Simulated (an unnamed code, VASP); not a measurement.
# Cross-check of ZrO2 between VASP and the unnamed code

One calculation is typed for both programs; each brings its own data sets and cutoff. How far apart do they land?

Method: plane waves, with VASP 6.6.1 beside it; relaxation of cell and atoms at r2SCAN, in the unnamed code.

## (1) The starting structure

The structure is cubic, space group Fm-3m (No. 225). Conventional cell: a = 5.090 Å, b = 5.090 Å, c = 5.090 Å, α = 90.00°, β = 90.00°, γ = 90.00°. Nearest to Zr lie 8 O at 2.20 Å. Nearest to O lie 4 Zr at 2.20 Å. Farther neighbours and most contacts between anions are not listed.

## (2) VASP: relaxation of cell and atoms, r2SCAN

The relaxed volume is the usual yardstick between codes: its relative difference is about their pressure difference at one cell divided by the bulk modulus.

Lines of VASP's logs that name or quote its potential files are left out.

INCAR reads:

```
SYSTEM = ZrO2
PREC = Accurate
ENCUT = 560
EDIFF = 1E-06
NELM = 100
ISMEAR = -1
SIGMA = 0.05
LREAL = .FALSE.
ALGO = Normal
METAGGA = R2SCAN
LASPH = .TRUE.
NBANDS = 18
LORBIT = 11
LWAVE = .FALSE.
LCHARG = .FALSE.
KPAR = 2
IBRION = 2
NSW = 60
ISIF = 3
EDIFFG = -0.01
```

POSCAR reads:

```
ZrO2
1.0
    0.0000000000      2.5450000000      2.5450000000
    2.5450000000      0.0000000000      2.5450000000
    2.5450000000      2.5450000000      0.0000000000
Zr O
1 2
Direct
    0.0000000000      0.0000000000      0.0000000000
    0.2500000000      0.2500000000      0.2500000000
    0.7500000000      0.7500000000      0.7500000000
```

KPOINTS reads:

```
Automatic mesh
0
Gamma
8 8 8
0 0 0
```

PAW data sets: Zr_sv and O (PBE family, release 64).

Launch:

```console
$ mpirun -np 2 vasp_std
```

Numbers of over 12 decimals in the logs are rounded to 6 here.

The program printed:

```text
[banner, memory and clock lines left out]
running    2 mpi-ranks, on    1 nodes
 distrk:  each k-point on    1 cores,    2 groups
 distr:  one band on    1 cores,    1 groups

 POSCAR found type information on POSCAR ZrO
 POSCAR found :  2 types and       3 ions
|                                                                             |
|               ----> ADVICE to this user running VASP <----                  |
|                                                                             |
|     You enforced a specific xc type in the INCAR file but a different       |
|     [... a line on the potential file left out ...]
|     I HOPE YOU KNOW WHAT YOU ARE DOING!                                     |
|                                                                             |

 LDA part: xc-table for (None), standard interpolation
 POSCAR, INCAR and KPOINTS ok, starting setup
 FFT: planning ... GRIDC
 FFT: planning ... GRID_SOFT
 FFT: planning ... GRID
 WAVECAR not read
 entering main loop
       N       E                     dE             d eps       ncg     rms          rms(c)
DAV:   1     0.172474929667E+03    0.17247E+03   -0.15297E+04  1044   0.147E+03
DAV:   2    -0.511462036213E+02   -0.22362E+03   -0.21776E+03  1274   0.381E+02
DAV:   3    -0.615371809964E+02   -0.10391E+02   -0.10349E+02  1518   0.767E+01
DAV:   4    -0.618829914850E+02   -0.34581E+00   -0.34541E+00  1492   0.108E+01
DAV:   5    -0.618883567869E+02   -0.53653E-02   -0.53645E-02  1372   0.126E+00    0.249E+01
DAV:   6    -0.456609864793E+02    0.16227E+02   -0.15123E+01  1286   0.386E+01    0.695E+00
DAV:   7    -0.458297950700E+02   -0.16881E+00   -0.14028E+00  1262   0.960E+00    0.455E+00
DAV:   8    -0.458840607279E+02   -0.54266E-01   -0.52868E-01  1100   0.561E+00    0.152E+00
DAV:   9    -0.458575323503E+02    0.26528E-01   -0.15462E-01  1108   0.289E+00    0.574E-01
DAV:  10    -0.458579563441E+02   -0.42399E-03   -0.13219E-02  1072   0.115E+00    0.469E-01
DAV:  11    -0.458578695142E+02    0.86830E-04   -0.48995E-03  1114   0.590E-01    0.855E-02
DAV:  12    -0.458577719763E+02    0.97538E-04   -0.50038E-04  1232   0.192E-01    0.583E-02
DAV:  13    -0.458577677055E+02    0.42708E-05   -0.36078E-05  1178   0.548E-02    0.258E-03
DAV:  14    -0.458577675654E+02    0.14015E-06   -0.85236E-07   808   0.675E-03
   1 F= -.45857768E+02 E0= -.45857768E+02  d E =-.458578E+02
 curvature:   0.00 expect dE= 0.000E+00 dE for cont linesearch  0.000E+00
 trial: gam= 0.00000 g(F)=  0.231E-48 g(S)=  0.516E-04 ort = 0.000E+00 (trialstep = 0.100E+01)
 search vector abs. value=  0.516E-04
 bond charge predicted
       N       E                     dE             d eps       ncg     rms          rms(c)
DAV:   1    -0.458580743019E+02   -0.30660E-03   -0.11439E-02  1110   0.105E+00    0.199E-01
DAV:   2    -0.458578156901E+02    0.25861E-03   -0.97044E-04  1208   0.260E-01    0.795E-02
DAV:   3    -0.458577547440E+02    0.60946E-04   -0.15156E-04  1340   0.109E-01    0.145E-02
DAV:   4    -0.458577520352E+02    0.27088E-05   -0.28334E-05  1720   0.386E-02    0.151E-02
DAV:   5    -0.458577525295E+02   -0.49434E-06   -0.13762E-06   822   0.892E-03
   2 F= -.45857753E+02 E0= -.45857753E+02  d E =0.150358E-04
 trial-energy change:    0.000015  1 .order    0.000007   -0.000052    0.000066
 step:   0.3493(harm=  0.4369)  dis= 0.00000  next Energy=   -45.857776 (dE=-0.869E-05)
 bond charge predicted
       N       E                     dE             d eps       ncg     rms          rms(c)
DAV:   1    -0.458579135674E+02   -0.16153E-03   -0.49603E-03  1112   0.690E-01    0.130E-01
DAV:   2    -0.458578006926E+02    0.11287E-03   -0.42395E-04  1230   0.170E-01    0.521E-02
DAV:   3    -0.458577735057E+02    0.27187E-04   -0.65955E-05  1338   0.717E-02    0.961E-03
DAV:   4    -0.458577734613E+02    0.44397E-07   -0.12017E-05  1710   0.252E-02    0.991E-03
DAV:   5    -0.458577753707E+02   -0.19094E-05   -0.54965E-07   602   0.594E-03    0.351E-03
DAV:   6    -0.458577769262E+02   -0.15555E-05   -0.14729E-06   924   0.591E-03    0.937E-04
DAV:   7    -0.458577769142E+02    0.11987E-07   -0.10282E-07   528   0.237E-03
   3 F= -.45857777E+02 E0= -.45857777E+02  d E =-.934886E-05
 curvature:  -0.21 expect dE=-0.488E-07 dE for cont linesearch -0.488E-07
 trial: gam=-0.06217 g(F)=  0.760E-50 g(S)=  0.229E-06 ort = 0.344E-05 (trialstep = 0.870E+00)
 search vector abs. value=  0.112E-08
 reached required accuracy - stopping structural energy minimisation
```

Parts of OUTCAR (step 2):

```text
ion  position               nearest neighbor table
   1  0.000  0.000  0.000-   3 2.20   3 2.20   3 2.20   2 2.20   3 2.20   2 2.20   2 2.20   2 2.20

  LATTYP: Found a face centered cubic cell.
 ALAT       =     5.0900000000

 Subroutine GETGRP returns: Found 48 space group operations
 (whereof 48 operations were pure point group operations)

The static configuration has the point symmetry O_h .

 Found     29 irreducible k-points:

   k-points           NKPTS =     29   k-points in BZ     NKDIM =     29   number of bands    NBANDS=     18

   dimension x,y,z NGX =    28 NGY =   28 NGZ =   28
   dimension x,y,z NGXF=    56 NGYF=   56 NGZF=   56

   ENCUT  =  560.0 eV  41.16 Ry    6.42 a.u.   6.94  6.94  6.94*2*pi/ulx,y,z

   NELECT =      24.0000    total number of electrons

 k-points in reciprocal lattice and weights: Automatic mesh
   0.00000000  0.00000000  0.00000000       0.002
   0.12500000  0.00000000  0.00000000       0.016
   0.25000000  0.00000000  0.00000000       0.016
   0.37500000  0.00000000  0.00000000       0.016
   0.50000000  0.00000000  0.00000000       0.008
   0.12500000  0.12500000  0.00000000       0.012
   0.25000000  0.12500000  0.00000000       0.047
   0.37500000  0.12500000  0.00000000       0.047
   0.50000000  0.12500000  0.00000000       0.047
[...]
-0.37500000  0.50000000  0.12500000       0.023
  -0.25000000  0.50000000  0.25000000       0.012

 average (electrostatic) potential at core
       1 -81.2593       2 -70.1799       3 -70.1799

 E-fermi :   7.8834

 k-point     1 :       0.0000    0.0000    0.0000
  band No.  band energies     occupation
    ...
      8       1.5928      2.00000
      9       1.5928      2.00000
     10       6.3591      2.00000
     11       6.3591      2.00000
     12       6.3591      2.00000
     13      10.7775      0.00000
     14      10.7775      0.00000
     15      14.0808      0.00000
     16      16.8736      0.00000
     17      16.8736      0.00000
    ...

 k-point     2 :       0.1250    0.0000    0.0000
  band No.  band energies     occupation
    ...
      8       1.7460      2.00000
      9       2.0135      2.00000
     10       5.9942      2.00000
     11       6.0927      2.00000
     12       6.0927      2.00000
     13      11.0490      0.00000
     14      11.0490      0.00000
     15      14.5364      0.00000
     16      16.3498      0.00000
     17      16.6382      0.00000
    ...

 k-point     3 :       0.2500    0.0000    0.0000
  band No.  band energies     occupation
    ...
      8       2.1242      2.00000
      9       3.0084      2.00000
     10       5.2593      2.00000
     11       5.6072      2.00000
     12       5.6072      2.00000
     13      11.4466      0.00000
     14      11.4466      0.00000
     15      14.2442      0.00000
     16      16.2001      0.00000
     17      16.2001      0.00000
    ...

  Total        0.0021784      0.0021784      0.0021784      0.0000000     -0.0000000      0.0000000
  in kB        0.1058058      0.1058058      0.1058058      0.0000000     -0.0000000      0.0000000
  external PRESSURE =       0.1058058 kB  Pullay stress =       0.0000000 kB

  energy-cutoff  :      560.00
  volume of cell :       32.99
      direct lattice vectors                 reciprocal lattice vectors
    -0.000000000  2.545467497  2.545467497    -0.196427572  0.196427572  0.196427572
     2.545467497  0.000000000  2.545467497     0.196427572 -0.196427572  0.196427572
     2.545467497  2.545467497  0.000000000     0.196427572  0.196427572 -0.196427572

 POSITION                                       TOTAL-FORCE (eV/Angst)
 -----------------------------------------------------------------------------------
      0.00000      0.00000      0.00000        -0.000000     -0.000000     -0.000000
      1.27273      1.27273      1.27273        -0.000000      0.000000     -0.000000
      3.81820      3.81820      3.81820         0.000000      0.000000      0.000000
 -----------------------------------------------------------------------------------
    total drift:                                0.000000      0.000000      0.000000

  FREE ENERGIE OF THE ION-ELECTRON SYSTEM (eV)
  ---------------------------------------------------
  free  energy   TOTEN  =       -45.8577769142 eV

  energy  without entropy=      -45.8577769142  energy(sigma->0) =      -45.85777691

 reached required accuracy - stopping structural energy minimisation

 total charge
# of ion       s       p       d       tot
------------------------------------------
    1        2.161   6.051   1.235   9.447
    2        1.567   3.570   0.000   5.137
    3        1.567   3.570   0.000   5.137
--------------------------------------------------
tot          5.295  13.191   1.235  19.722

[... 3 further parts left out ...]
```

## (3) the unnamed code: relaxation of cell and atoms, r2SCAN

The unnamed code runs on its default PAW (the set named soft_2) files.

The same cell, functional, mesh and smearing now go to the unnamed code, which takes its cutoff from its data sets.

input.yaml reads:

```yaml
crystal:
  lattice:
    - [0.0, 2.545, 2.545]
    - [2.545, 0.0, 2.545]
    - [2.545, 2.545, 0.0]
  atoms:
    - { symbol: Zr, position: [0.0, 0.0, 0.0] }
    - { symbol: O, position: [0.25, 0.25, 0.25] }
    - { symbol: O, position: [0.75, 0.75, 0.75] }
hamiltonian:
  xc: r2scan
  pseudopotentials: { kind: paw }
kpoints:
  mp_grid: { grid: [8, 8, 8] }
scf:
  occupations: { method: fermi_dirac, width: 0.05 }
relax:
  f_tol: 0.01
  max_steps: 60
  cell: { stress_tol: 0.05 }
output:
  forces: true
  stress: true
  write_density: true
  write_potential: true
  elf: true
  volumetric_format: npy
```

Launch:

```console
$ dft run input.yaml --threads 4 --pin off --max-ram 9216MiB --backend cpu --events-out ev --progress --plain --runs-dir out
```

The program printed:

```text
Engine: dft, aarch64-unknown-linux-gnu
Pseudopotentials: kind: paw
Pseudopotential: Zr, paw, valence charge 12, recommended cutoff 500 eV (meta_gga), Zr.paw
Pseudopotential: O, paw, valence charge 6, recommended cutoff 500 eV (meta_gga), O.paw
Functional definition: r2SCAN
  parameter k0 = 0.174
  parameter k1 = 0.065
  parameter a1 = 4.9479
  exchange = r2scan_x(k0 = k0, k1 = k1, a1 = a1)
  correlation = r2scan_c
Crystal: 3 atoms, lattice volume = 32.968 Å³
Basis set: ecut = 500 eV, 869 PW (Γ), exchange–correlation on 108×108×108 points (64 copies of the dense FFT grid, shifted against one another)
Bands: 16, of which v1, the nominal top of the filled ones, is band 12 counted from 1 (11 counted from 0)
Symmetry: 48 space group operations
Space group: Fm-3m (ITA 225), of the structure as read, at distance tolerance 3.2e-5 Å
k-points: 29 of 512
Non-local potential: Zr, projectors of the file, l = 0: 3, l = 1: 2, l = 2: 2, l = 3: 2
Non-local potential: O, projectors of the file, l = 0: 2, l = 1: 2, l = 2: 1
PAW form: soft (Blöchl's): semilocal exchange-correlation on the pseudo side does not see the compensation charge
PAW frozen core: Zr, regenerated for the run's functional (the file was generated under x = pbe(κ = 0.804, μ = 0.219515), c = pbe(β = 0.066725))
PAW frozen core: O, regenerated for the run's functional (the file was generated under x = pbe(κ = 0.804, μ = 0.219515), c = pbe(β = 0.066725))
PAW one-centre angular grid: Zr, 590 points (default); XC on 160 Gauss nodes
PAW one-centre angular grid: O, 302 points (default); XC on 160 Gauss nodes
Initial density: superposition of atomic densities (neutral atoms: chi_scale 0, normalization atom), corrected by the library's trained network
Initial wavefunctions: pseudopotential atomic-orbital guess
Functional: x = r2scan, c = r2scan; τ floored in thin density (d = 2e-4 eV/Å³)
SCF iter   1: F=—  HF=-5337.993707 eV  |F-HF|=—  |Δ(HF+E_count)|=         —  Δρ=1.64e-2  dr2=1.08e-1  dr2_τ=1.94e-1  ethr=1.77e-3  ⟨swp⟩=5.9  Hψ=2301  notcnv=0
preconditioner: auto → none  [insulator: Δε(μ)=4.235 eV  Ē_g=18.386 eV  σ=0.050 eV  W_gap=1.00  n_scr=14 (ndim 8)  ℏωp=30.3 eV  f_vac=0.025  D(μ)=0.00/eV (n_scr^D=0)  ε∞_Penn≈3.7]
SCF iter   2: F=—  HF=-5338.065461 eV  |F-HF|=—  |Δ(HF+E_count)|=   7.18e-2  Δρ=1.22e-2  dr2=2.76e-2  dr2_τ=1.03e-2  ethr=4.51e-4  ⟨swp⟩=2.7  Hψ=1063  notcnv=0
SCF iter   3: F=—  HF=-5338.059038 eV  |F-HF|=—  |Δ(HF+E_count)|=   6.42e-3  Δρ=3.33e-3  dr2=1.61e-3  dr2_τ=2.25e-4  ethr=1.15e-4  ⟨swp⟩=2.0  Hψ=779  notcnv=0
SCF iter   4: F=—  HF=-5338.059371 eV  |F-HF|=—  |Δ(HF+E_count)|=   3.33e-4  Δρ=7.90e-4  dr2=7.97e-5  dr2_τ=1.99e-5  ethr=6.71e-6  ⟨swp⟩=3.0  Hψ=827  notcnv=0
SCF iter   5: F=—  HF=-5338.059381 eV  |F-HF|=—  |Δ(HF+E_count)|=   9.68e-6  Δρ=8.95e-5  dr2=6.92e-7  dr2_τ=2.16e-7  ethr=3.32e-7  ⟨swp⟩=2.0  Hψ=641  notcnv=0
SCF iter   6: F=-5338.059382 eV  HF=-5338.059382 eV  |F-HF|=8.66e-9  |Δ(HF+E_count)|=   1.19e-6  Δρ=1.31e-5  dr2=1.68e-8  dr2_τ=7.70e-9  ethr=4.17e-10  ⟨swp⟩=8.7  Hψ=2968  notcnv=0
SCF 1 converged in 6 iterations: F = -5338.059382 eV  dr2 = 1.68e-8
  greatest PAW one-centre occupation: 0.990 electrons in one spin orbital (limit 2), on the Zr atom at site 0 (counted from 0), in its partial waves of l = 1
relax step   1: F+E_penalty+E_count = -5338.05938208 eV  Δ(F+E_penalty+E_count) = +0.000e0 eV  max|allowed force component| = 1.927e-18 eV/Å  Δτ_max = 0.0000 Å  P = -0.101 GPa  Ω = 32.968 Å³  (6 SCF iters, dr2 threshold 1.00e-7 eV, accepted)
[...]
relax step   2: F+E_penalty+E_count = -5338.05939967 eV  Δ(F+E_penalty+E_count) = -1.759e-5 eV  max|allowed force component| = 3.084e-18 eV/Å  Δτ_max = 0.0000 Å  P = +0.021 GPa  Ω = 32.952 Å³  energy of the carried Pulay correction = +1.365e-5 eV  (4 SCF iters, dr2 threshold 2.56e-8 eV, accepted)
[...]
relax step   3: F+E_penalty+E_count = -5338.05939968 eV  Δ(F+E_penalty+E_count) = -1.124e-9 eV  max|allowed force component| = 1.927e-18 eV/Å  Δτ_max = 0.0000 Å  P = +0.021 GPa  Ω = 32.952 Å³  stress off target by 2.10e-2 GPa  SCF on the basis re-selected at this cell (its energy is not comparable with the rows above)  (4 SCF iters)
basis re-selected at this cell: Δ(F+E_penalty+E_count) = -1.124e-9 eV, ΔP = -0.000 GPa vs the last step (what re-selecting the basis moved, of the pressure what is left beyond the Pulay correction that the steps carried, after the strain that the cell walked since its last selection, with what the two solves' SCF thresholds leave and, on support functions, any second-order correction that the steps lacked; it is no m [...]
SCF converged after 4 iterations
Free energy (F): -5338.059400 eV
Harris-Foulkes:  -5338.059400 eV  (|F-HF|=5.46e-12)
Internal energy: -5338.059400 eV  (E = F + TS)
E sigma→0 (E₀):  -5338.059400 eV
Fermi energy:    13.807130 eV
--- Per-component energies (eV) ---
  E_band       = -80.332666
  E_kinetic    = 689.430374
  E_local      = -1139.349722  (includes V_loc(G=0)·N_el)
  E_nonlocal   = 169.276962
  E_hartree    = 376.836269
  E_xc         = -305.742202
  E_vxc        = -426.452583  (∫ρ·V_xc dr)
  E_paw        = -3289.493099  (= ΣΔE_a)
  E_vpaw       = -152.709048  (= ΣTr[D̂ρ^β])
  E_aug_tail   = 0.001927  (compensation charges beyond the density's cutoff)
  E_vtau       = 25.796872  (kinetic-family band-sum trace: ∫τ·v_τ [+ j·A + Jᵃ·Aᵃ] dr)
  E_ewald      = -1838.791286
  E_core_change = -0.228623  (= ΣΔE_core)
  E_smearing   = -0.000000  (= −TS)
  E_closure    = 0.000000  (closes the sum)
  Σ components = -5338.059400   (vs F -5338.059400, Δ=0.00e0)
--- Forces (eV/Å), atoms counted from 1 ---
  atom   1  Zr    -0.00000000    -0.00000000     0.00000000
  atom   2  O      0.00000000     0.00000000     0.00000000
  atom   3  O      0.00000000     0.00000000     0.00000000
  max |Σ_I F_I| component: 4.63e-18 eV/Å
--- Stress (GPa, compression-positive) ---
        0.020953       0.000000      -0.000000
        0.000000       0.020953       0.000000
       -0.000000      -0.000000       0.020953
  P = ⅓ Tr σ = 0.0210 GPa (0.210 kbar)
--- Band table (eV; the first three rows and the last of 29) ---
  k-point 0: bands = [... 8 lower, 6.5277, 11.2966, 11.2966, 11.2966, 15.7326, 15.7326, 19.0354, 21.8166]
  k-point 1: bands = [... 8 lower, 6.9493, 10.9329, 11.0311, 11.0311, 16.0026, 16.0026, 19.4894, 21.2948]
  k-point 2: bands = [... 8 lower, 7.9456, 10.2006, 10.5466, 10.5466, 16.3979, 16.3979, 19.1924, 21.1450]
  k-point 28: bands = [... 8 lower, 9.4244, 9.4244, 10.4679, 11.6331, 16.7604, 16.9491, 18.6814, 18.6814]
--- Relaxed structure (2 steps of the walk, 2 accepted, 1 SCFs on fresh bases) ---
  F+E_penalty+E_count = -5338.05939968 eV   max|allowed force component| = 1.927e-18 eV/Å   (the final SCF, on the basis selected at the relaxed cell)
  cell:  # Å, volume = 32.9523 Å³
    - [0, 2.544595, 2.544595]
    - [2.544595, 0, 2.544595]
    - [2.544595, 2.544595, 0]
  atoms:
    - { symbol: Zr, position: [0, 0, 0] }
    - { symbol: O, position: [0.25, 0.25, 0.25] }
    - { symbol: O, position: [0.75, 0.75, 0.75] }
```

Wall time 2.1 s (4 threads of Arm Neoverse V2, shared host); peak memory 0.41 GiB; 7 s of CPU time.

## (4) Comparison

Known differences besides the PAW data sets themselves: VASP keeps PBE cores, the unnamed code makes them for the functional; both relaxations stop at a tolerance, which leaves soft axes loose, and VASP keeps its plane-wave basis; the cutoff is 500 eV in the unnamed code and 560 eV in VASP; the unnamed code adds a Pulay correction to the stress that steers its cell, VASP none. Total energies have different zeros and are not compared.

The two programs side by side:

```csv
quantity,unnamed code,VASP,difference
volume (Å³),32.95,32.99,-0.10 %
"edge a after relaxation, in the typed setting (Å)",3.599,3.600,-0.03 %
```

The walks stopped with 0.02 GPa left in the unnamed code and 0.01 GPa in VASP; each walk ends within a tolerance, so the volume difference is uncertain by about these residues over the bulk modulus, most in soft cells.

## (5) Outcome

* difference in volume (relaxation of cell and atoms, r2SCAN): -0.10 %

What this shows: The difference in volume is -0.10 % (relaxation of cell and atoms, r2SCAN), within the 1.2 % picked in this series as the mark of a large difference, as far as the stopping tolerances let one tell. How closely two codes agree says nothing of how well the functional describes the real material.

[Lines on the potential files, build, host, timing and source positions are cut from VASP's logs without a mark.]

[Logs are printed without paths, hosts, clocks, repeated set-up lines and the standing remarks that a program may print on its own settings, such as how far it seeks lower states.]

[Hosts, paths, dates, database ids (printed as entryN), source tags and the programs' standing remarks are cut or masked in the printed files.]
